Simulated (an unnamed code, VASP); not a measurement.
# Cross-check of ZrS2 between VASP and the unnamed code

Aim: how closely do two programs agree when they are given the same cell, functional and k mesh? The cell is taken from a series of VASP runs on this material, whose earlier steps may have relaxed, scaled or displaced it; both programs get it as it stands.

Method: plane waves, with VASP 6.6.1 beside it; zone-centre phonons at PBEsol and zone-centre phonons at PBE, in the unnamed code.

**1. Starting point**

It takes space group P-3m1 (No. 164, trigonal). The conventional cell has a = 3.627 Å, b = 3.627 Å, c = 5.881 Å, α = 90.00°, β = 90.00°, γ = 120.00°. Nearest to Zr lie 6 S at 2.55 Å. Nearest to S lie 3 Zr at 2.55 Å. Farther neighbours and most contacts between anions are not listed.

**2. The unnamed code: zone-centre phonons, PBEsol**

The unnamed code runs on its default PAW (the set named soft_2) files.

Second derivatives magnify differences that forces hide, and they need a tight electronic threshold.

Contents of input.yaml:

```yaml
crystal:
  lattice:
    - [3.6272803192, 0.0, 0.0]
    - [-1.8136401596, 3.141316903, 0.0]
    - [0.0, 0.0, 5.8810076277]
  atoms:
    - { symbol: Zr, position: [0.0, 0.0, 0.0] }
    - { symbol: S, position: [0.3333333333, 0.6666666667, 0.2473081077] }
    - { symbol: S, position: [0.6666666667, 0.3333333333, 0.7526918923] }
hamiltonian:
  xc: pbesol
  pseudopotentials: { kind: paw }
kpoints:
  mp_grid: { grid: [10, 10, 6] }
scf:
  occupations: { method: fixed }
phonons:
  method: dfpt
  qpoints: [[0, 0, 0]]
  dielectric: true
  rigid_motions: translations
```

Started as:

```
$ dft run input.yaml --threads 4 --pin off --max-ram 9216MiB --backend cpu --events-out ev --progress --plain --runs-dir out
```

Numbers of over 12 decimals in the logs are rounded to 6 here.

Log:

```text
Engine: dft, aarch64-unknown-linux-gnu
Pseudopotentials: kind: paw
Pseudopotential: Zr, paw, valence charge 12, recommended cutoff 420 eV (normal), Zr.paw
Pseudopotential: S, paw, valence charge 6, recommended cutoff 420 eV (normal), S.paw
Functional definition: PBEsol
  exchange = pbesol_x
  correlation = pbesol_c
Crystal: 3 atoms, lattice volume = 67.011 Å³
Basis set: ecut = 420 eV, 1303 PW (Γ), exchange–correlation on 50×50×80 points (8 copies of the dense FFT grid, shifted against one another)
Bands: 16, of which v1, the nominal top of the filled ones, is band 12 counted from 1 (11 counted from 0)
Symmetry: 12 space group operations
k-points: 172 of 600 (irreducible under 2 space group operations, time reversal used)
Non-local potential: Zr, projectors of the file, l = 0: 3, l = 1: 2, l = 2: 2, l = 3: 2
Non-local potential: S, projectors of the file, l = 0: 2, l = 1: 2, l = 2: 2
PAW form: soft (Blöchl's): semilocal exchange-correlation on the pseudo side does not see the compensation charge
PAW frozen core: Zr, regenerated for the run's functional, and the local potential with it (the file was generated under x = pbe(κ = 0.804, μ = 0.219515), c = pbe(β = 0.066725))
PAW frozen core: S, regenerated for the run's functional, and the local potential with it (the file was generated under x = pbe(κ = 0.804, μ = 0.219515), c = pbe(β = 0.066725))
PAW one-centre angular grid: Zr, 590 points (default); XC on 64 Gauss nodes
PAW one-centre angular grid: S, 110 points (default); XC on 64 Gauss nodes
Initial density: superposition of atomic densities (neutral atoms: chi_scale 0, normalization atom), corrected by the library's trained network
Initial wavefunctions: pseudopotential atomic-orbital guess
Functional: x = pbesol(κ = 0.804, μ = 0.123457), c = pbesol(β = 0.046)
SCF iter   1: F=—  HF=-5903.163729 eV  |F-HF|=—  |Δ(HF+E_count)|=         —  Δρ=5.44e-3  dr2=4.29e-2  ethr=1.77e-3  ⟨swp⟩=4.8  Hψ=13485  notcnv=0  defer=286
preconditioner: auto → Resta (q_TF=auto, 2.299 Å⁻¹)  ε∞=6.4  [insulator: Δε(μ)=0.672 eV  Ē_g=7.801 eV  n_scr=22 (ndim 8)  ℏωp=18.1 eV  f_vac=0.015  ε∞_Penn≈6.4]
SCF iter   2: F=—  HF=-5903.155402 eV  |F-HF|=—  |Δ(HF+E_count)|=   8.33e-3  Δρ=1.73e-3  dr2=1.96e-3  ethr=1.79e-4  ⟨swp⟩=1.9  Hψ=4377  notcnv=0  defer=338
SCF iter   3: F=—  HF=-5903.155251 eV  |F-HF|=—  |Δ(HF+E_count)|=   1.51e-4  Δρ=8.70e-4  dr2=5.20e-4  ethr=8.18e-6  ⟨swp⟩=3.0  Hψ=4271  notcnv=0  defer=344
SCF iter   4: F=—  HF=-5903.155267 eV  |F-HF|=—  |Δ(HF+E_count)|=   1.62e-5  Δρ=1.29e-4  dr2=1.10e-5  ethr=2.16e-6  ⟨swp⟩=2.3  Hψ=4427  notcnv=0  defer=344
SCF iter   5: F=—  HF=-5903.155281 eV  |F-HF|=—  |Δ(HF+E_count)|=   1.33e-5  Δρ=3.07e-5  dr2=9.01e-7  ethr=4.58e-8  ⟨swp⟩=2.2  Hψ=4093  notcnv=0
SCF iter   6: F=—  HF=-5903.155281 eV  |F-HF|=—  |Δ(HF+E_count)|=   9.01e-7  Δρ=6.86e-6  dr2=6.32e-8  ethr=3.75e-9  ⟨swp⟩=2.0  Hψ=3946  notcnv=0
SCF iter   7: F=—  HF=-5903.155282 eV  |F-HF|=—  |Δ(HF+E_count)|=   6.87e-8  Δρ=1.39e-6  dr2=2.17e-9  ethr=2.63e-10  ⟨swp⟩=2.0  Hψ=3874  notcnv=0
SCF iter   8: F=—  HF=-5903.155282 eV  |F-HF|=—  |Δ(HF+E_count)|=   3.34e-9  Δρ=3.27e-7  dr2=1.23e-10  ethr=9.03e-12  ⟨swp⟩=2.0  Hψ=4033  notcnv=0
SCF iter   9: F=-5903.155282 eV  HF=-5903.155282 eV  |F-HF|=9.09e-13  |Δ(HF+E_count)|=  1.21e-10  Δρ=6.30e-8  dr2=2.39e-12  ethr=1.00e-12  ⟨swp⟩=7.1  Hψ=15417  notcnv=0
SCF 1 converged in 9 iterations: F = -5903.155282 eV  dr2 = 2.39e-12
  greatest PAW one-centre occupation: 0.996 electrons in one spin orbital (limit 2), on the Zr atom at site 0 (counted from 0), in its partial waves of l = 0
NSCF: frozen V_eff on 2 k-points
DFPT response loops at Γ: preconditioner auto → Resta (q_TF=auto, 2.299 Å⁻¹)  ε∞=8.9 (no band partly filled); β = 1.00, the filter's whole step (`scf.mixing.beta` (0.50) is not read by the response loops at its default; to damp them type it under 1.00, their step now; it binds the ground state too); Broyden in place of MSR1
── the response to a field inside a basis, on 12×12×8 k-points: an SCF that follows is theirs, and a resumed run solves both again ──
Bands: 13, of which v1, the nominal top of the filled ones, is band 12 counted from 1 (11 counted from 0)
k-points: 312 of 1152 (irreducible under 4 space group operations)
Initial density: handed on by an earlier stage of this run
Initial wavefunctions: pseudopotential atomic-orbital guess (no wavefunctions were taken with the density)
Eigensolver: Dense (312 Hₖ)
SCF iter   1: F=—  HF=-5903.153201 eV  |F-HF|=—  |Δ(HF+E_count)|=         —  Δρ=7.63e-5  dr2=1.75e-6  ethr=1.00e-1
preconditioner: auto → Resta (q_TF=auto, 2.299 Å⁻¹)  ε∞=9.3  [insulator: Δε(μ)=0.816 eV  Ē_g=6.303 eV  n_scr=22 (ndim 8)  ℏωp=18.1 eV  f_vac=0.013  ε∞_Penn≈9.3]
SCF iter   2: F=—  HF=-5903.153201 eV  |F-HF|=—  |Δ(HF+E_count)|=   5.66e-7  Δρ=4.01e-5  dr2=2.44e-7  ethr=7.29e-9
SCF iter   3: F=-5903.153202 eV  HF=-5903.153202 eV  |F-HF|=2.07e-8  |Δ(HF+E_count)|=   3.07e-7  Δρ=1.05e-5  dr2=2.24e-8  ethr=1.02e-9
SCF 1 converged in 3 iterations: F = -5903.153202 eV  dr2 = 2.24e-8
DFPT response loops at Γ: preconditioner auto → Resta (q_TF=auto, 2.299 Å⁻¹)  ε∞=8.6 (no band partly filled); β = 1.00, the filter's whole step (`scf.mixing.beta` (0.50) is not read by the response loops at its default; to damp them type it under 1.00, their step now; it binds the ground state too); Broyden in place of MSR1
WARN: field response: ε∞ stands inside a basis, on 12×12×8 points; the force constants stand on the 10×10×6 k-mesh, whose period is 13.74 times the interband length at k = (0.0000, 0.0000, 0.1667), direct gap 1.623 eV, under 14: take them and everything formed from them as unconverged, and compare with a denser kpoints.mp_grid
SCF converged after 9 iterations
Free energy (F): -5903.155282 eV
Harris-Foulkes:  -5903.155282 eV  (|F-HF|=9.09e-13)
Internal energy: -5903.155282 eV  (E = F + TS)
E sigma→0 (E₀):  -5903.155282 eV
Fermi energy:    7.218167 eV
--- Per-component energies (eV) ---
  E_band       = -161.783986
  E_kinetic    = 546.849219
  E_local      = -1296.484691  (includes V_loc(G=0)·N_el)
  E_nonlocal   = 136.708045
  E_hartree    = 453.948771
  E_xc         = -353.592182
  E_vxc        = -366.160848  (∫ρ·V_xc dr)
  E_paw        = -4067.741283  (= ΣΔE_a)
  E_vpaw       = -90.593295  (= ΣTr[D̂ρ^β])
  E_aug_tail   = 0.000025  (compensation charges beyond the density's cutoff)
  E_ewald      = -1323.132804
  E_core_change = 0.289619  (= ΣΔE_core)
  E_smearing   = -0.000000  (= −TS)
  E_closure    = 0.000000  (closes the sum)
  Σ components = -5903.155282   (vs F -5903.155282, Δ=0.00e0)
--- Band table (eV; the first three rows and the last of 172) ---
  k-point 0: bands = [... 8 lower, 4.3798, 7.1373, 7.1373, 7.1958, 8.7327, 8.7327, 9.4455, 12.1309]
  k-point 1: bands = [... 8 lower, 4.3897, 6.7300, 7.1002, 7.1002, 8.7233, 8.7233, 9.6233, 12.2281]
  k-point 2: bands = [... 8 lower, 4.4102, 5.8364, 7.0276, 7.0276, 8.7042, 8.7042, 9.8206, 12.4330]
  k-point 171: bands = [... 8 lower, 4.5224, 4.8739, 5.0242, 5.8090, 9.2348, 9.9392, 10.7068, 12.0070]
--- Phonons (Γ-DFPT): 4 representative perturbations + reference, on 172 of 600 k-points (Σ response iterations 12) ---
  k mesh reduced under 2 symmetry operations, with k and −k counted as one. Each operation leaves every solved perturbation unchanged. A smaller set is not considered because the run solves the response to a homogeneous field
  ASR residual: 4.975e-5 → 0.000e0 eV/Å²; symmetrization residual: 5.724e-6 eV/Å²
  ASR residual per site (eV/Å²): 4.98e-5 3.34e-5 3.34e-5
  Γ frequencies (cm⁻¹): 0.00 0.00 0.00 157.91 157.91 249.56 249.56 312.48 323.05
  ε∞ (high-frequency dielectric tensor):
       11.981254    -0.000000     0.000000
       -0.000000    11.981254     0.000000
        0.000000     0.000000     5.972750
  ε⁰ (static dielectric tensor: ions relaxed, cell fixed):
       50.288426    -0.000000     0.000000
       -0.000000    50.288426    -0.000000
        0.000000    -0.000000     6.686791
  ε⁰ − ε∞ (ionic part):
       38.307172    -0.000000     0.000000
       -0.000000    38.307172    -0.000000
        0.000000    -0.000000     0.714041
  softest optical mode at Γ: 157.91 cm⁻¹; the repairs (sum rule, projections) moved no ω² at Γ by more than (0.85 cm⁻¹)²
  Born effective charges Z* (e; rows j = field, columns β = displacement):
    site 0:
         6.99860   -0.00000   -0.00000
        -0.00000    6.99860   -0.00000
        -0.00000   -0.00000    1.95479
    site 1:
        -3.49930    0.00000   -0.00000
         0.00000   -3.49930    0.00000
         0.00000    0.00000   -0.97739
    site 2:
        -3.49930   -0.00000    0.00000
        -0.00000   -3.49930    0.00000
         0.00000    0.00000   -0.97739
  Z* charge neutrality: 4.098e-3 e pre-enforcement
  solved inside a basis spanned on kpoints, on 12×12×8 k-points, its susceptibility summed on 18×18×10: ε∞ is read to err by 5.0e-2, Z* by 5.9e-2 e (field_mesh: kpoints solves on kpoints); Z* is corrected for what the basis lacks
  optical modes at Γ without the LO–TO term, one row a degenerate level:
      ω (cm⁻¹)  modes    IR ((D/Å)²/amu)
        157.91      2            60.0219
        249.56      2             0.0000
        312.48      1             0.0000
        323.05      1             2.3413
  optical modes at Γ + LO–TO along q̂ = [1.0000, 0.0000, 0.0000]:
      ω (cm⁻¹)  modes    IR ((D/Å)²/amu)
        157.91      1            30.0110
        249.56      2             0.0000
[...]
optical modes at Γ + LO–TO along q̂ = [0.0000, 1.0000, 0.0000]:
      ω (cm⁻¹)  modes    IR ((D/Å)²/amu)
[...]
249.56      2             0.0000
        312.48      1             0.0000
        323.05      1             2.3413
        323.51      1            30.0110
  optical modes at Γ + LO–TO along q̂ = [0.0000, 0.0000, 1.0000]:
      ω (cm⁻¹)  modes    IR ((D/Å)²/amu)
        157.91      2            60.0219
        249.56      2             0.0000
        312.48      1             0.0000
        341.82      1             2.3413
--- Phonons (arbitrary-q DFPT): 1 explicit q-point ---
  q = [0, 0, 0] (of the zone-centre solve; hermiticity 7.67e-7, symmetrization 1.50e-7): -0.00 -0.00 0.00 157.91 157.91 249.56 249.56 312.48 323.05
  sum rule: each row above includes the acoustic sum rule's correction from the zone centre's row sums; it moved no ω² by more than (0.53 cm⁻¹)²
```

The job ended after 65 s (4 threads of Arm Neoverse V1, shared host; peak memory 1.4 GiB; 4.2 min of CPU time).

(Part 1 of 3 ends here.)

[Lines on the potential files, build, host, timing and source positions are cut from VASP's logs without a mark.]

[Logs are printed without paths, hosts, clocks, repeated set-up lines and the standing remarks that a program may print on its own settings, such as how far it seeks lower states.]

[Hosts, paths, dates, database ids (printed as entryN), source tags and the programs' standing remarks are cut or masked in the printed files.]
